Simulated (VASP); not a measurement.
# LaSbTe: structure and properties in VASP, part 5 of 5

Wanted: the relaxed cell of LaSbTe and its properties. The start is a computed cell from the Materials Project.

VASP 6.6.1; r2SCAN; plane waves and PAW (La, Sb, Te).

Still holding for the runs below: The k-mesh is coarse for a metal. Spin-orbit coupling is off here; with elements this heavy it splits and shifts levels by tenths of an eV or more.

So far. Step 5 (Total and projected DOS (r2SCAN)): The finer mesh and the other smearing move the Fermi level by -0.04 eV from the 5×5×2 run, a small shift, which tests the Fermi level alone. Of the states within 0.3 eV of the Fermi level, the largest shares in the PAW spheres are Te p 18 % and Sb p 18 %. The rest lies in smaller channels or between the spheres. The relaxed cell has a = 4.438, c = 9.635 Å (conventional setting).

## Step 7: Independent-particle dielectric function (r2SCAN)

LOPTICS sums transitions from filled to empty bands. NBANDS is raised for it.

The input, INCAR:

```
SYSTEM = LaSbTe
PREC = Accurate
ENCUT = 400
EDIFF = 1E-06
NELM = 100
ISMEAR = 0
SIGMA = 0.05
LREAL = .FALSE.
ALGO = Normal
METAGGA = R2SCAN
LASPH = .TRUE.
NBANDS = 70
LORBIT = 11
LWAVE = .FALSE.
LCHARG = .FALSE.
KPAR = 4
LOPTICS = .TRUE.
NEDOS = 1500
CSHIFT = 0.1
```

The input, POSCAR:

```
LaSbTe
1.0
    4.4380951360      0.0000000000      0.0000000000
    0.0000000000      4.4380951360      0.0000000000
    0.0000000000      0.0000000000      9.6346655253
La Sb Te
2 2 2
Direct
    0.0000000000      0.5000000000      0.7229641278
    0.5000000000      0.0000000000      0.2770358722
    0.0000000000      0.0000000000      0.0000000000
    0.5000000000      0.5000000000      0.0000000000
    0.0000000000      0.5000000000      0.3714674415
    0.5000000000      0.0000000000      0.6285325585
```

The input, KPOINTS:

```
Automatic mesh
0
Gamma
7 7 3
0 0 0
```

The projector-augmented-wave data sets are La, Sb and Te (PBE family, release 64).

Started as:

```console
$ mpirun -np 4 vasp_std
```

Log:

```text
[... set-up lines as in an earlier step ...]
 entering main loop
       N       E                     dE             d eps       ncg     rms          rms(c)
DAV:   1     0.235474524262E+03    0.23547E+03   -0.10988E+04  3290   0.587E+02
DAV:   2    -0.116373228945E+03   -0.35185E+03   -0.29489E+03  2928   0.163E+02
DAV:   3    -0.173969235398E+03   -0.57596E+02   -0.53919E+02  3194   0.690E+01
DAV:   4    -0.179381653327E+03   -0.54124E+01   -0.52296E+01  4464   0.186E+01
DAV:   5    -0.179701167398E+03   -0.31951E+00   -0.31644E+00  4800   0.441E+00    0.677E+00
DAV:   6    -0.170458586983E+03    0.92426E+01   -0.17523E+00  4100   0.423E+00    0.467E+00
DAV:   7    -0.170518262953E+03   -0.59676E-01   -0.57165E-01  4656   0.245E+00    0.239E+00
DAV:   8    -0.170552354904E+03   -0.34092E-01   -0.10353E-01  4128   0.927E-01    0.101E+00
DAV:   9    -0.170554831857E+03   -0.24770E-02   -0.19496E-02  5120   0.548E-01    0.308E-01
DAV:  10    -0.170554815107E+03    0.16751E-04   -0.31485E-03  4384   0.154E-01    0.142E-01
DAV:  11    -0.170554947124E+03   -0.13202E-03   -0.33508E-04  5128   0.576E-02    0.508E-02
DAV:  12    -0.170555008183E+03   -0.61059E-04   -0.16037E-04  5090   0.344E-02    0.172E-02
DAV:  13    -0.170555020049E+03   -0.11865E-04   -0.53098E-05  5232   0.158E-02    0.785E-03
DAV:  14    -0.170555020481E+03   -0.43256E-06   -0.26079E-06  3872   0.471E-03
   1 F= -.17055502E+03 E0= -.17055358E+03  d E =-.287251E-02
 optical routines
 imaginary and real dielectric function
 direction            1
 direction            2
 direction            3
```

Wall time 3 min (4 MPI ranks of Intel Xeon Platinum 8259CL at 2.50GHz (Skylake/Cascade Lake), shared host); peak memory 1.8 GiB; 12 min of CPU time.

Parts of OUTCAR (step 7):

```text
   k-points           NKPTS =     20   k-points in BZ     NKDIM =     20   number of bands    NBANDS=     70

   NELECT =      44.0000    total number of electrons

 E-fermi :   7.0364

 k-point     1 :       0.0000    0.0000    0.0000
  band No.  band energies     occupation
    ...
     17       5.3289      2.00000
     18       5.3289      2.00000
     19       6.4321      2.00000
     20       6.5047      2.00000
     21       6.5047      2.00000
     22       7.1700      0.00016
     23       7.7451      0.00000
     24       9.1632      0.00000
     25       9.3106      0.00000
     26       9.4375      0.00000
    ...

  Total       -0.7813027     -0.7813027      0.3434079      0.0000000      0.0000000      0.0000000
  in kB       -6.5962948     -6.5962948      2.8992854      0.0000000      0.0000000      0.0000000
  external PRESSURE =      -3.4311014 kB  Pullay stress =       0.0000000 kB

 POSITION                                       TOTAL-FORCE (eV/Angst)
 -----------------------------------------------------------------------------------
      0.00000      2.21905      6.96552         0.000000      0.000000     -0.051824
      2.21905      0.00000      2.66915         0.000000     -0.000000      0.051824
      0.00000      0.00000      0.00000         0.000000      0.000000      0.000000
      2.21905      2.21905      0.00000         0.000000     -0.000000      0.000000
      0.00000      2.21905      3.57896        -0.000000     -0.000000      0.002617
      2.21905      0.00000      6.05570         0.000000     -0.000000     -0.002617
 -----------------------------------------------------------------------------------
    total drift:                                0.000000      0.000000      0.000000

  FREE ENERGIE OF THE ION-ELECTRON SYSTEM (eV)
  ---------------------------------------------------
  free  energy   TOTEN  =      -170.5550204811 eV

  energy  without entropy=     -170.5521479703  energy(sigma->0) =     -170.55358423

 plasma frequency squared (from intraband transitions) (eV^2)
  --------------------------------------------------------------------------------------
      52.836       0.000      -0.000
       0.000      52.836       0.000
      -0.000       0.000       0.156

[... 8 parts as in an earlier step ...]

[... 8 further parts left out ...]
```

These are independent-particle spectra without excitons or local fields, and fine structure depends on the mesh and on CSHIFT. The intraband (Drude) part is not in this spectrum.

Numbers from this step:

```
SCF cycles              : 14
bands                   : 70
free energy (TOTEN)     : -170.5550 eV
energy at zero smearing : -170.5536 eV
Fermi energy            : 7.036 eV
pressure                : -0.3431 GPa
```

The imaginary dielectric function has structure finer than the step of the table below, so its rows give means over 1 eV, whole bins alone (the curve runs from 0 to 25.0 eV). Peaks (eV: height): xx 0.2: 277; zz 0.5: 4.11, 1.7: 5.59, 3.4: 18.1.

The imaginary dielectric function by photon energy; means over each step:

```tsv
photon energy (eV)	xx	zz
1	26.0	2.49
2	4.43	4.48
3	8.96	11.8
4	9.70	13.6
5	10.4	9.70
6	6.92	6.61
7	4.30	4.13
8	2.70	3.12
9	1.96	2.92
10	1.85	2.65
11	1.22	1.62
12	1.14	0.943
13	0.772	0.850
14	0.532	0.588
15	0.349	0.360
16	0.186	0.270
17	0.140	0.151
18	0.213	0.159
19	0.648	0.627
20	1.22	1.45
21	1.39	1.48
22	1.07	0.990
23	0.644	0.538
24	0.154	0.146
```

The real dielectric function by photon energy:

```tsv
photon energy (eV)	xx	zz
0.0	329	13.7
0.5	-10.2	12.5
1.0	-25.5	12.1
1.5	-1.75	12.7
2.0	4.69	11.5
2.5	8.47	14.4
3.0	7.18	14.3
3.5	4.77	5.97
4.0	3.83	2.60
4.5	3.23	-0.963
5.0	-1.09	0.670
5.5	-2.43	-2.05
6.0	-2.36	-2.39
6.5	-3.02	-2.49
7.0	-3.42	-1.63
7.5	-2.19	-1.29
8.0	-2.34	-1.32
8.5	-1.51	-0.857
9.0	-1.33	-0.527
9.5	-1.08	-1.10
10.0	-1.14	-1.68
10.5	-1.17	-1.60
11.0	-0.960	-1.09
11.5	-0.585	-1.30
12.0	-0.641	-0.927
12.5	-0.699	-0.524
13.0	-0.442	-0.553
13.5	-0.443	-0.481
14.0	-0.229	-0.402
14.5	-0.185	-0.254
15.0	-0.0236	-0.0216
15.5	0.0629	0.0734
16.0	0.217	0.173
16.5	0.381	0.275
17.0	0.515	0.439
17.5	0.698	0.621
18.0	0.940	0.892
18.5	1.05	1.08
19.0	1.43	1.53
19.5	1.14	1.21
20.0	1.09	1.17
20.5	0.750	0.708
21.0	0.335	-0.318
21.5	0.137	0.0651
22.0	-0.185	-0.260
22.5	-0.157	-0.284
23.0	-0.226	-0.0837
23.5	-0.280	-0.231
24.0	0.0275	0.0477
24.5	0.225	0.253
```

Force by atom:

```tsv
atom	x (eV/Å)	y (eV/Å)	z (eV/Å)	size
La1	0.0000	0.0000	-0.0518	0.0518
La2	0.0000	0.0000	0.0518	0.0518
Sb3	0.0000	0.0000	0.0000	0.0000
Sb4	0.0000	0.0000	0.0000	0.0000
Te5	0.0000	0.0000	0.0026	0.0026
Te6	0.0000	0.0000	-0.0026	0.0026
```

At these settings, which differ from those of the relaxation, the cell is under a tension of 0.3 GPa.

## Step 8: What came out

| Quantity | Value |
| --- | --- |
| relaxed volume | 31.63 Å³/atom |
| relaxed conventional cell a, b, c | 4.438, 4.438, 9.635 Å |
| space group after relaxing, within 0.02 Å | P4/nmm (No. 129) |
| band gap | none, a metal |
| DOS at the Fermi level | 0.902 states/eV/cell |
| highest zone-centre mode | 130 cm⁻¹ |
| imaginary zone-centre modes | 2, down to 167i cm⁻¹ |

With r2SCAN, LaSbTe relaxes to 31.63 Å³/atom in space group P4/nmm (held by the symmetry of the run) and comes out as a metal. Bands along the symmetry lines (r2SCAN): Of the bands kept, 2 cross the Fermi level on this path. Vibrations at Γ (r2SCAN): The highest mode in this list at Γ, 130.0 cm⁻¹, has its largest share on La (62 % of the kinetic energy). 2 modes are imaginary, down to 166.6i cm⁻¹: the energy falls along them. Spin-orbit coupling is left out, and with elements this heavy it would split and shift bands near the Fermi level. The k-sampling is coarse for a metal, so the Fermi level, pressures and the shape of the cell carry errors. Imaginary modes at Γ mean that the cell would distort to a lower symmetry. No search among competing phases was made, and a listed structure need not be the one stable at ambient conditions. All values are for a static lattice at zero temperature.

[Lines on the potential files, build, host, timing and source positions are cut from VASP's logs without a mark.]

[Logs are printed without paths, hosts, clocks, repeated set-up lines and the standing remarks that a program may print on its own settings, such as how far it seeks lower states.]

[Hosts, paths, dates, database ids (printed as entryN), source tags and the programs' standing remarks are cut or masked in the printed files.]

[A measured line is paired with the nearest computed mode of its activity, which favours agreement.]

[In band tables of VASP the shares of atoms and orbitals are scaled to a sum of 1 inside the atoms' spheres.]
